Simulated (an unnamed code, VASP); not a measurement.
# TiNi in two plane-wave programs

Wanted: the spread between two codes on one cell, functional and k mesh. The cell comes out of the VASP series on this material, whose earlier steps may have relaxed, scaled or displaced it; both programs get it as it stands.

Program: the unnamed code. Level of theory: plane waves, with VASP 6.6.1 beside it; relaxation of cell and atoms at LDA. Results are calculated unless marked as measured.

## (1) The starting structure

Symmetry: P2_1/m, No. 11, monoclinic system. Conventional cell: a = 2.875 Å, b = 3.923 Å, c = 4.657 Å, α = 90.00°, β = 101.76°, γ = 90.00°. Ni has 7 Ti at 2.47 to 2.56 Å and 2 Ni at 2.51 Å nearest. Ti has 7 Ni at 2.47 to 2.56 Å nearest. Farther neighbours are not listed.

Structure file:

```cif
data_structure
_symmetry_space_group_name_H-M 'P2_1/m'
_symmetry_Int_Tables_number 11
_cell_length_a 2.8753
_cell_length_b 3.9231
_cell_length_c 4.6565
_cell_angle_alpha 90.000
_cell_angle_beta 101.762
_cell_angle_gamma 90.000
_cell_volume 51.42
loop_
_atom_site_label
_atom_site_type_symbol
_atom_site_symmetry_multiplicity
_atom_site_Wyckoff_symbol
_atom_site_fract_x
_atom_site_fract_y
_atom_site_fract_z
_atom_site_occupancy
Ni1 Ni 2 e 0.06168 0.75000 0.17164 1
Ti1 Ti 2 e 0.60951 0.25000 0.28374 1
```

## (2) VASP: relaxation of cell and atoms, LDA

The relaxed volume is the usual yardstick between codes: its relative difference is about their pressure difference at one cell divided by the bulk modulus.

Lines of VASP's logs that name or quote its potential files are left out.

The input, INCAR:

```
SYSTEM = TiNi
PREC = Accurate
ENCUT = 450
EDIFF = 1E-06
NELM = 100
ISMEAR = 1
SIGMA = 0.15
LREAL = .FALSE.
ALGO = Normal
GGA = CA
NBANDS = 33
ISPIN = 2
MAGMOM = 1 1 1 1
LASPH = .TRUE.
LMAXMIX = 4
LORBIT = 11
LWAVE = .FALSE.
LCHARG = .FALSE.
KPAR = 8
IBRION = 2
NSW = 50
ISIF = 3
EDIFFG = -0.006
```

The input, POSCAR:

```
TiNi
1.0
    2.8736329058      0.0000000000     -0.0966326410
    0.0000000000      3.9231066276      0.0000000000
   -0.7955002300      0.0000000000      4.5880811881
Ni Ti
2 2
Direct
    0.0616806448      0.7500000000      0.1716418127
    0.9383193552      0.2500000000      0.8283581873
    0.6095141627      0.2500000000      0.2837415485
    0.3904858373      0.7500000000      0.7162584515
```

The input, KPOINTS:

```
Automatic mesh
0
Gamma
12 10 8
0 0 0
```

PAW data sets: Ni and Ti_sv (LDA family, release 64).

Launch:

```sh
mpirun -np 8 vasp_std
```

Numbers of over 12 decimals in the logs are rounded to 6 here.

Log:

```text
[banner, memory and clock lines left out]
running    8 mpi-ranks, on    1 nodes
 distrk:  each k-point on    1 cores,    8 groups
 distr:  one band on    1 cores,    1 groups

 POSCAR found type information on POSCAR NiTi
 POSCAR found :  2 types and       4 ions
|                                                                             |
|           W    W    AA    RRRRR   N    N  II  N    N   GGGG   !!!           |
|           W    W   A  A   R    R  NN   N  II  NN   N  G    G  !!!           |
|           W    W  A    A  R    R  N N  N  II  N N  N  G       !!!           |
|           W WW W  AAAAAA  RRRRR   N  N N  II  N  N N  G  GGG   !            |
|           WW  WW  A    A  R   R   N   NN  II  N   NN  G    G                |
|           W    W  A    A  R    R  N    N  II  N    N   GGGG   !!!           |
|                                                                             |
|     For optimal performance we recommend to set                             |
|       NCORE = 2 up to number-of-cores-per-socket                            |
|     NCORE specifies how many cores store one orbital (NPAR=cpu/NCORE).      |
|     This setting can greatly improve the performance of VASP for DFT.       |
|     The default, NCORE=1 might be grossly inefficient on modern             |
|     multi-core architectures or massively parallel machines. Do your        |
|     Unfortunately you need to use the default for GW and RPA                |
|     calculations (for HF NCORE is supported but not extensively tested      |
|     yet).                                                                   |
|                                                                             |

 LDA part: xc-table for (Slater(with rela. corr.)+CA(PZ))
 , standard interpolation
 POSCAR, INCAR and KPOINTS ok, starting setup
 FFT: planning ... GRIDC
 FFT: planning ... GRID_SOFT
 FFT: planning ... GRID
 WAVECAR not read
 entering main loop
       N       E                     dE             d eps       ncg     rms          rms(c)
DAV:   1     0.413875696165E+03    0.41388E+03   -0.18968E+04 39912   0.165E+03
DAV:   2     0.118275306265E+02   -0.40205E+03   -0.38731E+03 40025   0.427E+02
DAV:   3    -0.324224610358E+02   -0.44250E+02   -0.42783E+02 60746   0.138E+02
DAV:   4    -0.360442356554E+02   -0.36218E+01   -0.35758E+01 54197   0.328E+01
DAV:   5    -0.362009574483E+02   -0.15672E+00   -0.15669E+00 51754   0.611E+00    0.226E+01
DAV:   6    -0.337661380909E+02    0.24348E+01   -0.30087E+01 45523   0.657E+01    0.129E+01
DAV:   7    -0.347939676293E+02   -0.10278E+01   -0.22401E+01 55669   0.544E+01    0.215E+01
DAV:   8    -0.319839922259E+02    0.28100E+01   -0.84718E+00 52871   0.379E+01    0.270E+00
DAV:   9    -0.319741201609E+02    0.98721E-02   -0.44720E-01 57117   0.694E+00    0.190E+00
DAV:  10    -0.319776231274E+02   -0.35030E-02   -0.65595E-02 47637   0.172E+00    0.135E+00
DAV:  11    -0.319720082431E+02    0.56149E-02   -0.17975E-02 57218   0.166E+00    0.394E-01
DAV:  12    -0.319712225294E+02    0.78571E-03   -0.19358E-03 50180   0.391E-01    0.225E-01
DAV:  13    -0.319707649788E+02    0.45755E-03   -0.97825E-04 51277   0.284E-01    0.715E-02
DAV:  14    -0.319707129343E+02    0.52045E-04   -0.16667E-04 44786   0.124E-01    0.336E-02
DAV:  15    -0.319707061391E+02    0.67952E-05   -0.16087E-05 49906   0.339E-02    0.147E-02
DAV:  16    -0.319707049867E+02    0.11525E-05   -0.24117E-06 34550   0.135E-02    0.573E-03
DAV:  17    -0.319707047831E+02    0.20357E-06   -0.36159E-07 20955   0.565E-03
   1 F= -.31970705E+02 E0= -.31972196E+02  d E =-.319707E+02  mag=    -0.0000
[... from here on, the cycles between the ionic steps are left out ...]
   2 F= -.31970641E+02 E0= -.31972122E+02  d E =0.635602E-04  mag=     0.0000
   6 F= -.31970819E+02 E0= -.31972299E+02  d E =-.570130E-04  mag=     0.0000
   7 F= -.31970844E+02 E0= -.31972324E+02  d E =-.253274E-04  mag=     0.0000
   8 F= -.31970893E+02 E0= -.31972371E+02  d E =-.746142E-04  mag=    -0.0000
   9 F= -.31970963E+02 E0= -.31972438E+02  d E =-.144223E-03  mag=     0.0000
  10 F= -.31971066E+02 E0= -.31972536E+02  d E =-.247432E-03  mag=     0.0000
  11 F= -.31971039E+02 E0= -.31972470E+02  d E =-.220441E-03  mag=    -0.0000
  12 F= -.31971086E+02 E0= -.31972546E+02  d E =-.267583E-03  mag=    -0.0000
  13 F= -.31971140E+02 E0= -.31972602E+02  d E =-.536711E-04  mag=     0.0000
  14 F= -.31971190E+02 E0= -.31972643E+02  d E =-.103877E-03  mag=     0.0000
  15 F= -.31971191E+02 E0= -.31972646E+02  d E =-.105323E-03  mag=     0.0000
 curvature:  -7.86 expect dE=-0.115E-03 dE for cont linesearch -0.307E-07
 trial: gam= 0.24643 g(F)=  0.166E-05 g(S)=  0.129E-04 ort = 0.123E-05 (trialstep = 0.133E+01)
 search vector abs. value=  0.388E-04
 bond charge predicted
       N       E                     dE             d eps       ncg     rms          rms(c)
DAV:   1    -0.319714164400E+02   -0.22515E-03   -0.12156E-02 44049   0.124E+00    0.156E-01
DAV:   2    -0.319720269878E+02   -0.61055E-03   -0.53106E-03 49248   0.904E-01    0.296E-01
DAV:   3    -0.319712309478E+02    0.79604E-03   -0.25207E-03 50167   0.677E-01    0.578E-02
DAV:   4    -0.319711943042E+02    0.36644E-04   -0.13746E-04 60376   0.982E-02    0.186E-02
DAV:   5    -0.319711925623E+02    0.17419E-05   -0.14722E-05 61321   0.232E-02    0.101E-02
DAV:   6    -0.319711935360E+02   -0.97375E-06   -0.36910E-06 46002   0.103E-02
  16 F= -.31971194E+02 E0= -.31972651E+02  d E =-.205414E-05  mag=    -0.0000
 trial-energy change:   -0.000002  1 .order   -0.000016   -0.000020   -0.000012
 step:   3.1842(harm=  3.1842)  dis= 0.00169  next Energy=   -31.971215 (dE=-0.237E-04)
 reached required accuracy - stopping structural energy minimisation
```

Parts of OUTCAR (step 2):

```text
ion  position               nearest neighbor table
   1  0.062  0.750  0.172-   3 2.47   3 2.47   4 2.49   3 2.50   3 2.50   2 2.51   2 2.51   4 2.52
                             4 2.56
   2  0.938  0.250  0.828-   4 2.47   4 2.47   3 2.49   4 2.50   4 2.50   1 2.51   1 2.51   3 2.52
                             3 2.56
   3  0.610  0.250  0.284-   1 2.47   1 2.47   2 2.49   1 2.50   1 2.50   2 2.52   2 2.56
   4  0.390  0.750  0.716-   2 2.47   2 2.47   1 2.49   2 2.50   2 2.50   1 2.52   1 2.56

  LATTYP: Found a simple monoclinic cell.
 ALAT       =     2.8752571963
 B/A-ratio  =     1.3644367651
 C/A-ratio  =     1.6195191451
 COS(beta)  =    -0.2038530469

 Subroutine GETGRP returns: Found  4 space group operations
 (whereof  2 operations were pure point group operations)

The static configuration has the point symmetry S_2 .
 The point group associated with its full space group is C_2h.

 Found    300 irreducible k-points:

   k-points           NKPTS =    300   k-points in BZ     NKDIM =    300   number of bands    NBANDS=     33

   dimension x,y,z NGX =    20 NGY =   28 NGZ =   32
   dimension x,y,z NGXF=    40 NGYF=   56 NGZF=   64

   ENCUT  =  450.0 eV  33.07 Ry    5.75 a.u.   4.97  6.79  8.05*2*pi/ulx,y,z

   NELECT =      44.0000    total number of electrons

 k-points in reciprocal lattice and weights: Automatic mesh
   0.00000000  0.00000000  0.00000000       0.001
   0.08333333  0.00000000  0.00000000       0.002
   0.16666667  0.00000000  0.00000000       0.002
   0.25000000  0.00000000  0.00000000       0.002
   0.33333333  0.00000000  0.00000000       0.002
   0.41666667  0.00000000 -0.00000000       0.002
   0.50000000  0.00000000  0.00000000       0.001
   0.00000000  0.10000000  0.00000000       0.002
   0.08333333  0.10000000  0.00000000       0.004
[...]
0.41666667  0.50000000  0.50000000       0.002
   0.50000000  0.50000000  0.50000000       0.001

 average (electrostatic) potential at core
       1 -81.8747       2 -81.8747       3 -71.1107       4 -71.1107

 E-fermi :   9.7713

 spin component 1
 k-point     1 :       0.0000    0.0000    0.0000
  band No.  band energies     occupation
    ...
     17       7.5070      1.00000
     18       7.9248      1.00000
     19       7.9290      1.00000
     20       8.0120      1.00000
     21       9.2822      1.00002
     22       9.9429     -0.03435
     23      10.2098     -0.00014
     24      10.2995     -0.00000
     25      11.6116     -0.00000
     26      11.6166     -0.00000
    ...

 k-point     2 :       0.0833    0.0000    0.0000
  band No.  band energies     occupation
    ...
     17       7.4824      1.00000
     18       7.8720      1.00000
     19       7.9613      1.00000
     20       7.9917      1.00000
     21       9.2104      1.00000
     22       9.9559     -0.03545
     23      10.1994     -0.00021
     24      10.3671     -0.00000
     25      10.9839     -0.00000
     26      11.5626     -0.00000
    ...

 k-point     3 :       0.1667    0.0000    0.0000
  band No.  band energies     occupation
    ...
     17       7.4174      1.00000
     18       7.7715      1.00000
     19       7.9279      1.00000
     20       8.0626      1.00000
     21       9.0549      1.00000
     22       9.9044     -0.00925
     23       9.9884     -0.02991
     24      10.4600     -0.00000
     25      10.6254     -0.00000
     26      11.4835     -0.00000
    ...

 k-point     4 :       0.2500    0.0000    0.0000
  band No.  band energies     occupation
    ...
     18       7.7460      1.00000
     19       7.8224      1.00000
     20       8.2429      1.00000
     21       8.9308      1.00000
     22       9.2388      1.00000
     23      10.0159     -0.02165
     24      10.4385     -0.00000
     25      11.0621     -0.00000
     26      11.3435     -0.00000
     27      11.4478     -0.00000
    ...

 k-point     5 :       0.3333    0.0000    0.0000
  band No.  band energies     occupation
    ...
     18       7.6994      1.00000
     19       7.8780      1.00000
     20       8.4386      1.00000
     21       8.7035      1.00000
     22       8.9287      1.00000
     23       9.9536     -0.03545
     24      10.4288     -0.00000
     25      11.2404     -0.00000
     26      11.2979     -0.00000
     27      11.5560     -0.00000
    ...

 k-point     6 :       0.4167    0.0000   -0.0000
  band No.  band energies     occupation
    ...
     19       8.1659      1.00000
     20       8.3830      1.00000
     21       8.5384      1.00000
     22       9.0996      1.00000
     23       9.7417      0.66332
     24      10.3856     -0.00000
     25      11.1376     -0.00000
     26      11.2866     -0.00000
     27      11.3044     -0.00000
     28      12.4349     -0.00000
    ...

  Total       -0.0187136     -0.0026571      0.0073787      0.0000000      0.0000000     -0.0005544
  in kB       -0.5837671     -0.0828882      0.2301764      0.0000000      0.0000000     -0.0172929
  external PRESSURE =      -0.1454930 kB  Pullay stress =       0.0000000 kB

  energy-cutoff  :      450.00
  volume of cell :       51.36
      direct lattice vectors                 reciprocal lattice vectors
     2.867978069  0.000000000 -0.128100373     0.351549691  0.000000000  0.064299603
     0.000000000  3.915474284  0.000000000     0.000000000  0.255396902  0.000000000
    -0.843436155  0.000000000  4.611377139     0.009765770  0.000000000  0.218641151

 POSITION                                       TOTAL-FORCE (eV/Angst)
 -----------------------------------------------------------------------------------
      0.04822      2.93661      0.78155        -0.000166      0.000000     -0.000609
      1.97632      0.97887      3.70173         0.000166     -0.000000      0.000609
      1.53135      0.97887      1.23231         0.000120      0.000000     -0.000094
      0.49320      2.93661      3.25096        -0.000120      0.000000      0.000094
 -----------------------------------------------------------------------------------
    total drift:                                0.000000      0.000000      0.000000

  FREE ENERGIE OF THE ION-ELECTRON SYSTEM (eV)
  ---------------------------------------------------
  free  energy   TOTEN  =       -31.9711935360 eV

  energy  without entropy=      -31.9755653366  energy(sigma->0) =      -31.97265080

 reached required accuracy - stopping structural energy minimisation

 total charge
# of ion       s       p       d       tot
------------------------------------------
    1        0.630   0.567   8.348   9.545
    2        0.630   0.567   8.348   9.545
    3        2.249   6.175   1.929  10.353
    4        2.249   6.175   1.929  10.353
--------------------------------------------------
tot          5.758  13.486  20.554  39.798

 magnetization (x)
# of ion       s       p       d       tot
------------------------------------------
    1        0.000   0.000   0.000   0.000
    2        0.000   0.000   0.000   0.000
    3       -0.000   0.000  -0.000  -0.000
    4       -0.000   0.000  -0.000  -0.000
--------------------------------------------------
tot         -0.000   0.000   0.000  -0.000

[... 1 further part left out ...]
```

CONTCAR:

```
TiNi
   1.00000000000000
     2.8679780689069920    0.0000000000000000   -0.1281003728839180
     0.0000000000000000    3.9154742836958709    0.0000000000000000
    -0.8434361546787412    0.0000000000000000    4.6113771385331921
  Ni              Ti
     2     2
Direct
     0.0672057922144384    0.7500000000000000    0.1713488358081647
     0.9327942077855617    0.2500000000000000    0.8286511641918354
     0.6175815214744295    0.2500000000000000    0.2843893440211731
     0.3824184785255704    0.7500000000000000    0.7156106559788268
```

The moments of the start collapse, so the state is non-magnetic; other starts or orders were not tried. The run keeps the 4 symmetry operations of its start, so it cannot find a distortion of lower symmetry.

(Continued in part 2 of 2.)

[Lines on the potential files, build, host, timing and source positions are cut from VASP's logs without a mark.]

[Logs are printed without paths, hosts, clocks, repeated set-up lines and the standing remarks that a program may print on its own settings, such as how far it seeks lower states.]

[Hosts, paths, dates, database ids (printed as entryN), source tags and the programs' standing remarks are cut or masked in the printed files.]
